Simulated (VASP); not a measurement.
# Ta3W (I4/mmm) in VASP: notebook

The runs below take Ta3W through single point, with PBEsol.

All numbers are computed with VASP 6.6.1; they aren't measurements. Logs are shortened: lines on timing, memory, paths and dates and some standing lists are left out, and cuts for length are marked.

**1. The cell of the first run**

Symmetry: I4/mmm, No. 139, tetragonal system. Conventional cell: a = 4.528 Å, b = 4.528 Å, c = 6.804 Å, α = 90.00°, β = 90.00°, γ = 90.00°. Ta (site symmetry -4m2) has 10 Ta at 2.83 to 3.40 Å and 4 W at 2.83 Å within 3.7 Å. Within 3.7 Å of Ta (site symmetry 4/mmm) lie 8 Ta at 2.83 Å and 6 W at 3.20 to 3.40 Å. Within 3.7 Å of W (site symmetry 4/mmm) lie 14 Ta at 2.83 to 3.40 Å.

**2. Single point, PBEsol**

File INCAR:

```
ALGO     = Normal         # electronic algorithm
EDIFF    = 1E-7           # SCF threshold, eV
ENCUT    = 520            # plane-wave cutoff, eV
GGA      = PS             # functional
ISIF     = 2              # what is computed and relaxed
ISMEAR   = 0              # smearing method
LASPH    = True           # aspherical terms in the spheres
LCHARG   = True           # write CHGCAR
LELF     = True           # ELF
LREAL    = False          # projectors in reciprocal space
LVHAR    = True         
LWAVE    = False          # write WAVECAR
NBANDS   = 32             # bands
NELM     = 60             # most SCF steps
PREC     = Accurate       # precision mode
SIGMA    = 0.05           # smearing width, eV
```

File KPOINTS:

```
k-points
0
Gamma
  9 9 9
```

File POSCAR:

```
Ta3W
1.0
    0.0000000000      3.2018295400      3.4018877551
    3.2018295400      0.0000000000      3.4018877551
    3.2018295400      3.2018295400      0.0000000000
Ta W
3 1
Direct
    0.2500000000      0.2500000000      0.2500000000
    0.7500000000      0.7500000000      0.7500000000
    0.5000000000      0.5000000000      0.5000000000
    0.0000000000      0.0000000000      0.0000000000
```

Potentials or basis: VASP PAW PBE potentials, release 64 (Ta_pv, W_sv).

Command:

```console
cat potpaw_PBE.64/Ta_pv/POTCAR potpaw_PBE.64/W_sv/POTCAR > POTCAR
mpirun -np 1 vasp_std > vasp.out
```

OUTCAR:

```text
EDIFF = 1E-7
   ENCUT = 520
   GGA = PS
   ISIF = 2
   ISMEAR = 0
   LASPH = True
   LREAL = False
   NELM = 60
   PREC = Accurate

 ion  position               nearest neighbor table
   1  0.250  0.250  0.250-   4 2.83   4 2.83   4 2.83   3 2.83   4 2.83   3 2.83   3 2.83   3 2.83
                             2 3.20   2 3.20   2 3.20   2 3.20   2 3.40   2 3.40
   2  0.750  0.750  0.750-   3 2.83   3 2.83   3 2.83   3 2.83   4 2.83   4 2.83   4 2.83   4 2.83
                             1 3.20   1 3.20   1 3.20   1 3.20   1 3.40   1 3.40
   3  0.500  0.500  0.500-   1 2.83   1 2.83   1 2.83   1 2.83   2 2.83   2 2.83   2 2.83   2 2.83
                             4 3.20   4 3.20   4 3.20   4 3.20   4 3.40   4 3.40
   4  0.000  0.000  0.000-   2 2.83   2 2.83   2 2.83   1 2.83   2 2.83   1 2.83   1 2.83   1 2.83
                             3 3.20   3 3.20   3 3.20   3 3.20   3 3.40   3 3.40

  LATTYP: Found a body centered tetragonal cell.
 ALAT       =     4.5280707599
 C/A-ratio  =     1.5025771175

  Lattice vectors:

 A1 = (  -3.2018295400,   0.0000000000,   3.4018877551)
 A2 = (   3.2018295400,   0.0000000000,   3.4018877551)
 A3 = (   0.0000000000,   3.2018295400,  -3.4018877551)

Analysis of symmetry for initial positions (statically):
=====================================================================
 Subroutine PRICEL returns:
 Original cell was already a primitive cell.

 Routine SETGRP: Setting up the symmetry group for a
 body centered tetragonal supercell.

 Subroutine GETGRP returns: Found 16 space group operations
 (whereof 16 operations were pure point group operations)
 out of a pool of 16 trial point group operations.

The static configuration has the point symmetry D_4h.

Analysis of symmetry for dynamics (positions and initial velocities):
=====================================================================
 Subroutine PRICEL returns:
 Original cell was already a primitive cell.

 Routine SETGRP: Setting up the symmetry group for a
 body centered tetragonal supercell.

 Subroutine GETGRP returns: Found 16 space group operations
 (whereof 16 operations were pure point group operations)
 out of a pool of 16 trial point group operations.

The dynamic configuration has the point symmetry D_4h.

 Subroutine INISYM returns: Found 16 space group operations
 (whereof 16 operations are pure point group operations),
 and found     1 'primitive' translations

----------------------------------------------------------------------------------------

                                     Primitive cell

  volume of cell :      69.7503

  direct lattice vectors                    reciprocal lattice vectors
     0.000000000  3.201829540  3.401887755    -0.156160718  0.156160718  0.146977219
     3.201829540  0.000000000  3.401887755     0.156160718 -0.156160718  0.146977219
     3.201829540  3.201829540  0.000000000     0.156160718  0.156160718 -0.146977219

  length of vectors
     4.671675578  4.671675578  4.528070760     0.265282194  0.265282194  0.265282194

  position of ions in fractional coordinates (direct lattice)
     0.250000000  0.250000000  0.250000000
     0.750000000  0.750000000  0.750000000
     0.500000000  0.500000000  0.500000000
     0.000000000  0.000000000  0.000000000

  ion indices of the primitive-cell ions
   primitive index   ion index
                 1           1
                 2           2
                 3           3
                 4           4

----------------------------------------------------------------------------------------

 KPOINTS: k-points

Automatic generation of k-mesh.
 Grid dimensions read from file:
 generate k-points for:    9    9    9

 Generating k-lattice:

  Cartesian coordinates                     Fractional coordinates (reciprocal lattice)
    -0.017351191  0.017351191  0.016330802     0.111111111  0.000000000  0.000000000
     0.017351191 -0.017351191  0.016330802     0.000000000  0.111111111  0.000000000
     0.017351191  0.017351191 -0.016330802    -0.000000000 -0.000000000  0.111111111

  Length of vectors
     0.029475799  0.029475799  0.029475799

  Shift w.r.t. Gamma in fractional coordinates (k-lattice)
     0.000000000  0.000000000  0.000000000

 Subroutine IBZKPT returns following result:
 ===========================================

 Found     75 irreducible k-points:

 Following reciprocal coordinates:
            Coordinates               Weight
  0.000000  0.000000  0.000000      1.000000
  0.111111  0.000000  0.000000      8.000000
  0.222222  0.000000  0.000000      8.000000
  0.333333  0.000000  0.000000      8.000000
  0.444444  0.000000  0.000000      8.000000
  0.111111  0.111111  0.000000      2.000000
[... 16 lines left out ...]
 -0.333333  0.333333  0.000000      4.000000
  0.444444  0.444444  0.000000      2.000000
 [... further k-points ...]
   k-points           NKPTS =     75   k-points in BZ     NKDIM =     75   number of bands    NBANDS=     32
   number of dos      NEDOS =    301   number of ions     NIONS =      4
   total plane-waves  NPLWV =  46656
   dimension x,y,z NGX =    36 NGY =   36 NGZ =   36
   dimension x,y,z NGXF=    72 NGYF=   72 NGZF=   72
   ions per type =               3   1
   NGX,Y,Z   is equivalent  to a cutoff of  12.81, 12.81, 13.22 a.u.
   NGXF,Y,Z  is equivalent  to a cutoff of  25.62, 25.62, 26.43 a.u.
 SYSTEM =  unknown system
   PREC   = accura    normal or accurate (medium, high low for compatibility)
   ISTART =      0    job   : 0-new  1-cont  2-samecut
   ICHARG =      2    charge: 1-file 2-atom 10-const
   ISPIN  =      1    spin polarized calculation?
   LNONCOLLINEAR =      F non collinear calculations
   LSORBIT =      F    spin-orbit coupling
   LASPH  =      T    aspherical Exc in radial PAW
   ENCUT  =  520.0 eV  38.22 Ry    6.18 a.u.   8.69  8.69  8.42*2*pi/ulx,y,z
   NELM   =     60;   NELMIN=  2; NELMDL= -5     # of ELM steps
   EDIFF  = 0.1E-06   stopping-criterion for ELM
   LREAL  =      F    real-space projection
   EDIFFG = 0.1E-05   stopping-criterion for IOM
   NSW    =      0    number of steps for IOM
   IBRION =     -1    ionic relax: 0-MD 1-quasi-New 2-CG
   NFREE  =      0    steps in history (QN), initial steepest desc. (CG)
   ISIF   =      2    stress and relaxation
   ISYM   =      2    0-nonsym 1-usesym 2-fastsym
   POTIM  = 0.5000    time-step for ionic-motion
   TEBEG  =    0.0;   TEEND  =   0.0 temperature during run
   PSTRESS=    0.0 pullay stress
   NELECT =      47.0000    total number of electrons
   NUPDOWN=      -1.0000    fix difference up-down
   EMIN   =  10.00;   EMAX   =-10.00  energy-range for DOS
   EFERMI =   0.00;   METHOD = LEGACY
   ISMEAR =     0;   SIGMA  =   0.05  broadening in eV -4-tet -1-fermi 0-gaus
   EFERMI_NEDOS =   21; number of points for ismear=-14 and -15
   IALGO  =     38    algorithm
   IMIX   =      4    mixing-type and parameters
     AMIX     =   0.40;   BMIX     =  1.00
     AMIX_MAG =   1.60;   BMIX_MAG =  1.00
  volume/ion in A,a.u.               =      17.44       117.67
  Fermi-wavevector in a.u.,A,eV,Ry     =   1.435243  2.712215 28.026932  2.059921
  Thomas-Fermi vector in A             =   2.554563
   LORBIT       =      0    0 simple, 1 ext, 2 COOP (PROOUT), +10 PAW based schemes
   GGA     = PS    functional components
   LHFCALC =     F    Hartree Fock is set to
   AEXX    =    0.0000 exact exchange contribution
   IVDW    =     0    specifies the selected vdW correction
   LEPSILON=     F    determine dielectric tensor
   LRPA    =     F    only Hartree local field effects (RPA)
 non-spin polarized calculation
 Gauss-broadening in eV      SIGMA  =   0.05
  energy-cutoff  :      520.00
  volume of cell :       69.75
 maximum number of plane-waves:      1897
   NGX = 17   NGY = 17   NGZ = 17

 number of electron      47.0000001 magnetization

 Free energy of the ion-electron system (eV)
  ---------------------------------------------------
  ext. energy  EPLUGINS =         0.00000000
  ---------------------------------------------------
  free energy    TOTEN  =       -51.52999256 eV

  energy without entropy =      -51.52425580  energy(sigma->0) =      -51.52712418

 E-fermi :   6.5195     XC(G=0): -12.9758

 val. band max:        6.5177977665   @ k =   0.3333   0.0000   0.3333
 cond. band min:       6.5199444840   @ k =  -0.2222   0.3333   0.2222
 fundamental gap:      0.0021467174
 Fermi energy:         6.5195388444

 k-point     1 :       0.0000    0.0000    0.0000
  band No.  band energies     occupation
      1     -66.6974      2.00000
      2     -30.9477      2.00000
      3     -30.9232      2.00000
      4     -30.9232      2.00000
      5     -27.3436      2.00000
      6     -27.2484      2.00000
[... 24 lines left out ...]
     31      12.0438      0.00000
     32      12.9871      0.00000

 k-point     2 :       0.1111    0.0000    0.0000
  band No.  band energies     occupation
      1     -66.6974      2.00000
      2     -30.9481      2.00000
      3     -30.9239      2.00000
      4     -30.9239      2.00000
      5     -27.3650      2.00000
      6     -27.2866      2.00000
[... 24 lines left out ...]
     31      11.5252      0.00000
     32      11.9111      0.00000

 k-point     3 :       0.2222    0.0000    0.0000
  band No.  band energies     occupation
      1     -66.6975      2.00000
      2     -30.9492      2.00000
      3     -30.9257      2.00000
      4     -30.9254      2.00000
      5     -27.3895      2.00000
      6     -27.3256      2.00000
[... 24 lines left out ...]
     31      11.1407      0.00000
     32      11.5574      0.00000

 k-point     4 :       0.3333    0.0000    0.0000
  band No.  band energies     occupation
      1     -66.6975      2.00000
      2     -30.9504      2.00000
      3     -30.9278      2.00000
      4     -30.9263      2.00000
      5     -27.4085      2.00000
      6     -27.3582      2.00000
[... 654 lines left out ...]
     31      10.6638      0.00000
     32      11.1146      0.00000

 k-point    23 :      -0.3333    0.3333    0.0000
  band No.  band energies     occupation
      1     -66.6976      2.00000
      2     -30.9441      2.00000
      3     -30.9353      2.00000
      4     -30.9330      2.00000
      5     -27.4448      2.00000
      6     -27.4211      2.00000
[... 24 lines left out ...]
     31      10.6851      0.00000
     32      10.7966      0.00000

 k-point    24 :       0.4444    0.4444    0.0000
  band No.  band energies     occupation
      1     -66.6975      2.00000
      2     -30.9424      2.00000
      3     -30.9424      2.00000
      4     -30.9313      2.00000
      5     -27.4730      2.00000
      6     -27.4730      2.00000
[... 24 lines left out ...]
     31      10.7245      0.00000
     32      11.0515      0.00000

 [... further k-points ...]
[... 5 lines left out ...]
  --------------------------------------------------------------------------------------
  -------------------------------------------------------------------------------------
  Total       -0.7421672     -0.7421672     -4.5731569      0.0000000      0.0000000      0.0000000
  in kB      -17.0477061    -17.0477061   -105.0461885      0.0000000      0.0000000      0.0000000
  external PRESSURE =     -46.3805335 kB  Pullay stress =       0.0000000 kB

 VOLUME and BASIS-vectors are now :
 -----------------------------------------------------------------------------
  energy-cutoff  :      520.00
  volume of cell :       69.75
      direct lattice vectors                 reciprocal lattice vectors
     0.000000000  3.201829540  3.401887755    -0.156160718  0.156160718  0.146977219
     3.201829540  0.000000000  3.401887755     0.156160718 -0.156160718  0.146977219
     3.201829540  3.201829540  0.000000000     0.156160718  0.156160718 -0.146977219

 POSITION                                       TOTAL-FORCE (eV/Angst)
 -----------------------------------------------------------------------------------
      1.60091      1.60091      1.70094         0.000000      0.000000      0.000000
      4.80274      4.80274      5.10283        -0.000000     -0.000000     -0.000000
      3.20183      3.20183      3.40189        -0.000000      0.000000      0.000000
      0.00000      0.00000      0.00000        -0.000000      0.000000      0.000000
 -----------------------------------------------------------------------------------
    total drift:                                0.000000      0.000000      0.000000

  FREE ENERGIE OF THE ION-ELECTRON SYSTEM (eV)
  ---------------------------------------------------
  free  energy   TOTEN  =       -51.5299925567 eV

  energy  without entropy=      -51.5242557985  energy(sigma->0) =      -51.52712418
```

It took 84 s on 1 thread of Intel Xeon 6975P-C (Granite Rapids), shared host; peak memory 0.29 GiB.

What came out:

| Property | Result |
| --- | --- |
| Free energy | -51.5300 eV |
| Pressure | -4.6 GPa |

Stress tensor (GPa, compression positive):
```
 -1.70   0.00   0.00
  0.00  -1.70   0.00
  0.00   0.00 -10.50
```

Levels at points of the mesh, in eV from the Fermi level:
| k point | band 21 | band 22 | band 23 | band 24 | band 25 | band 26 | band 27 | band 28 |
| --- | --- | --- | --- | --- | --- | --- | --- | --- |
| (0.00, 0.00, 0.00) | -1.28 | -1.28 | 0.24 | 0.24 | 0.96 | 3.05 | 3.60 | 4.61 |

Caveat: the PAW data sets were made with another functional, which shifts forces and pressure a little; spin-orbit coupling is left out, which moves the levels of the heavy elements.

**3. Single point, PBEsol**

File INCAR:

```
PREC = Accurate ; ENCUT = 520
EDIFF = 1E-6 ; ISMEAR = 0
SIGMA = 0.05 ; LREAL = False
LASPH = True ; NELM = 80
ALGO = Normal ; ISIF = 2
LWAVE = False ; LCHARG = True
GGA = PS ; LELF = True
LVHAR = True ; NBANDS = 32
```

File KPOINTS:

```
regular mesh
0
Gamma
  9 9 9
```

File POSCAR:

```
Ta3W
1.0
    0.0000000000      3.2998447300      3.2027967846
    3.2998447300      0.0000000000      3.2027967846
    3.2998447300      3.2998447300      0.0000000000
Ta W
3 1
Direct
    0.2500000000      0.2500000000      0.2500000000
    0.7500000000      0.7500000000      0.7500000000
    0.5000000000      0.5000000000      0.5000000000
    0.0000000000      0.0000000000      0.0000000000
```

Potentials or basis: VASP PAW PBE potentials, release 64 (Ta_pv, W_sv).

Command:

```console
cat potpaw_PBE.64/Ta_pv/POTCAR potpaw_PBE.64/W_sv/POTCAR > POTCAR
mpirun -np 1 vasp_std > vasp.out
```

Wall time 70 s (1 thread of Intel Xeon 6975P-C (Granite Rapids), shared host); peak memory 0.29 GiB.

The run converged. Its results:

| Item | Value |
| --- | --- |
| Free energy | -51.5954 eV |
| Pressure | -4.9 GPa |

Stress tensor (GPa, compression positive):
```
-6.35  0.00  0.00
 0.00 -6.35  0.00
 0.00  0.00 -1.97
```

Levels at points of the mesh, in eV from the Fermi level:
```tsv
k point	band 21	band 22	band 23	band 24	band 25	band 26	band 27	band 28
(0.00, 0.00, 0.00)	-1.44	-1.25	0.22	0.60	0.60	3.30	3.65	4.71
```

Caveat: the PAW data sets were made with another functional, which shifts forces and pressure a little; spin-orbit coupling is left out, which moves the levels of the heavy elements.

**4. Single point, PBEsol**

File INCAR:

```
  PREC = Accurate
  ENCUT = 520
  EDIFF = 1E-6
  ISMEAR = 0
  SIGMA = 0.05
  LREAL = False
  LASPH = True
  NELM = 60
  ALGO = Normal
  ISIF = 2
  LWAVE = False
  LCHARG = False
  GGA = PS
  NBANDS = 32
```

KPOINTS is that of step 3.

File POSCAR:

```
Ta3W
1.0
    0.0000000000      3.3325164600      3.1403046905
    3.3325164600      0.0000000000      3.1403046905
    3.3325164600      3.3325164600      0.0000000000
Ta W
3 1
Direct
    0.2500000000      0.2500000000      0.2500000000
    0.7500000000      0.7500000000      0.7500000000
    0.5000000000      0.5000000000      0.5000000000
    0.0000000000      0.0000000000      0.0000000000
```

Command:

```console
cat potpaw_PBE.64/Ta_pv/POTCAR potpaw_PBE.64/W_sv/POTCAR > POTCAR
mpirun -np 1 vasp_std > vasp.out
```

Wall time 70 s (1 thread of Intel Xeon 6975P-C (Granite Rapids), shared host); peak memory 0.29 GiB.

Results (log left out):

```yaml
Free_energy: -51.5457 eV
Pressure: -4.8 GPa
```

Stress tensor (GPa, compression positive):
```
-7.02  0.00  0.00
 0.00 -7.02  0.00
 0.00  0.00 -0.23
```

Levels at points of the mesh, in eV from the Fermi level:
```csv
k point,band 20,band 21,band 22,band 23,band 24,band 25,band 26,band 27
"(0.00, 0.00, 0.00)",-1.52,-1.34,-1.13,-0.01,0.74,0.74,3.02,3.71
```

Caveat: the PAW data sets were made with another functional, which shifts forces and pressure a little; spin-orbit coupling is left out, which moves the levels of the heavy elements.

**5. Summary**

```tsv
cell	gap on the mesh (eV)	pressure (GPa)
a = 4.672, b = 4.672, c = 4.528 Å, angles 61.0, 61.0, 58.0°, 4 atoms	none	-4.6
a = 4.599, b = 4.599, c = 4.667 Å, angles 59.5, 59.5, 61.0°, 4 atoms	none	-4.9
a = 4.579, b = 4.579, c = 4.713 Å, angles 59.0, 59.0, 61.9°, 4 atoms	none	-4.8
```

Alike in all rows: task single point; level PBEsol; potentials or basis VASP PAW PBE potentials, release 64 (Ta_pv, W_sv); no spin polarisation; k mesh 9 × 9 × 9; cutoff (eV) 520; smearing gaussian 0.05 eV.

Caveats: the PAW data sets were made with another functional, which shifts forces and pressure a little; spin-orbit coupling is left out, which moves the levels of the heavy elements.

Total energies depend on the potentials used, so only differences within one code and one set of settings carry meaning.
